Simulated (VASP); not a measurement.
Here is a VASP 6.6.1 calculation.

The input INCAR:

```
SYSTEM = Cs2MnF5
PREC     = Accurate       ! precision mode
ENCUT    = 520            ! plane-wave cutoff, eV
EDIFF    = 1E-6           ! SCF threshold, eV
ISMEAR   = 0              ! smearing method
SIGMA    = 0.02           ! smearing width, eV
LREAL    = .FALSE.        ! projectors in reciprocal space
LASPH    = .TRUE.         ! aspherical terms in the spheres
NELM     = 120            ! most SCF steps
ALGO     = Normal         ! electronic algorithm
ISIF     = 2              ! what is computed and relaxed
LWAVE    = .FALSE.        ! write WAVECAR
LCHARG   = .FALSE.        ! write CHGCAR
ISPIN    = 2              ! spin polarisation
MAGMOM   = 0 0 4 0 0 0 0 0 ! initial moments
LORBIT   = 11             ! projections on sites
LMAXMIX  = 4              ! l up to which the mixer works
GGA      = PE             ! functional
```

Contents of KPOINTS:

```
regular mesh
0
G
  4 4 6
  0 0 0
```

The input POSCAR:

```
Cs2MnF5
6.3438
    0.999999054053      0.000000000000      0.000000000000
    0.000000000000      0.999999054053      0.000000000000
    0.000000000000      0.000000000000      0.672916805385
Cs Mn F
2 1 5
Direct
    0.5000000000      0.0000000000      0.5000000000
    0.0000000000      0.5000000000      0.5000000000
    0.0000000000      0.0000000000      0.0000000000
    0.2079952200      0.2079952200      0.0000000000
    0.0000000000      0.0000000000      0.5000000000
    0.7920047800      0.2079952200      0.0000000000
    0.2079952200      0.7920047800      0.0000000000
    0.7920047800      0.7920047800      0.0000000000
```

Potentials or basis: VASP PAW PBE potentials, release 64 (Cs_sv, Mn_pv, F).

Run with:

```bash
$ cat potpaw_PBE.64/Cs_sv/POTCAR potpaw_PBE.64/Mn_pv/POTCAR potpaw_PBE.64/F/POTCAR > POTCAR
$ mpirun -np 1 vasp_std > vasp.out
```

What does it give for the pressure?

2.1 GPa.

What does it give for the site moments?

Cs +0.00; Mn +3.65; F +0.03, +0.11 μB.

What does it give for the largest force?

0.302 eV/Å.

Estimate the net moment.

4.00 μB per cell.

Forces on the atoms (eV/Å):
```
Cs   0.000  0.000  0.000
Cs   0.000  0.000  0.000
Mn   0.000  0.000  0.000
F    0.214  0.214  0.000
F    0.000  0.000  0.000
F   -0.214  0.214  0.000
F    0.214 -0.214  0.000
F   -0.214 -0.214  0.000
```

Caveat: a cell with one magnetic atom can't hold antiferromagnetic order, which such compounds often take.

Timing: the PBE single point behind this (8 atoms in its input) took 2.9 min of wall time on one MPI rank of Intel Xeon 6975P-C (Granite Rapids). The host was shared with other jobs, which can slow a run.
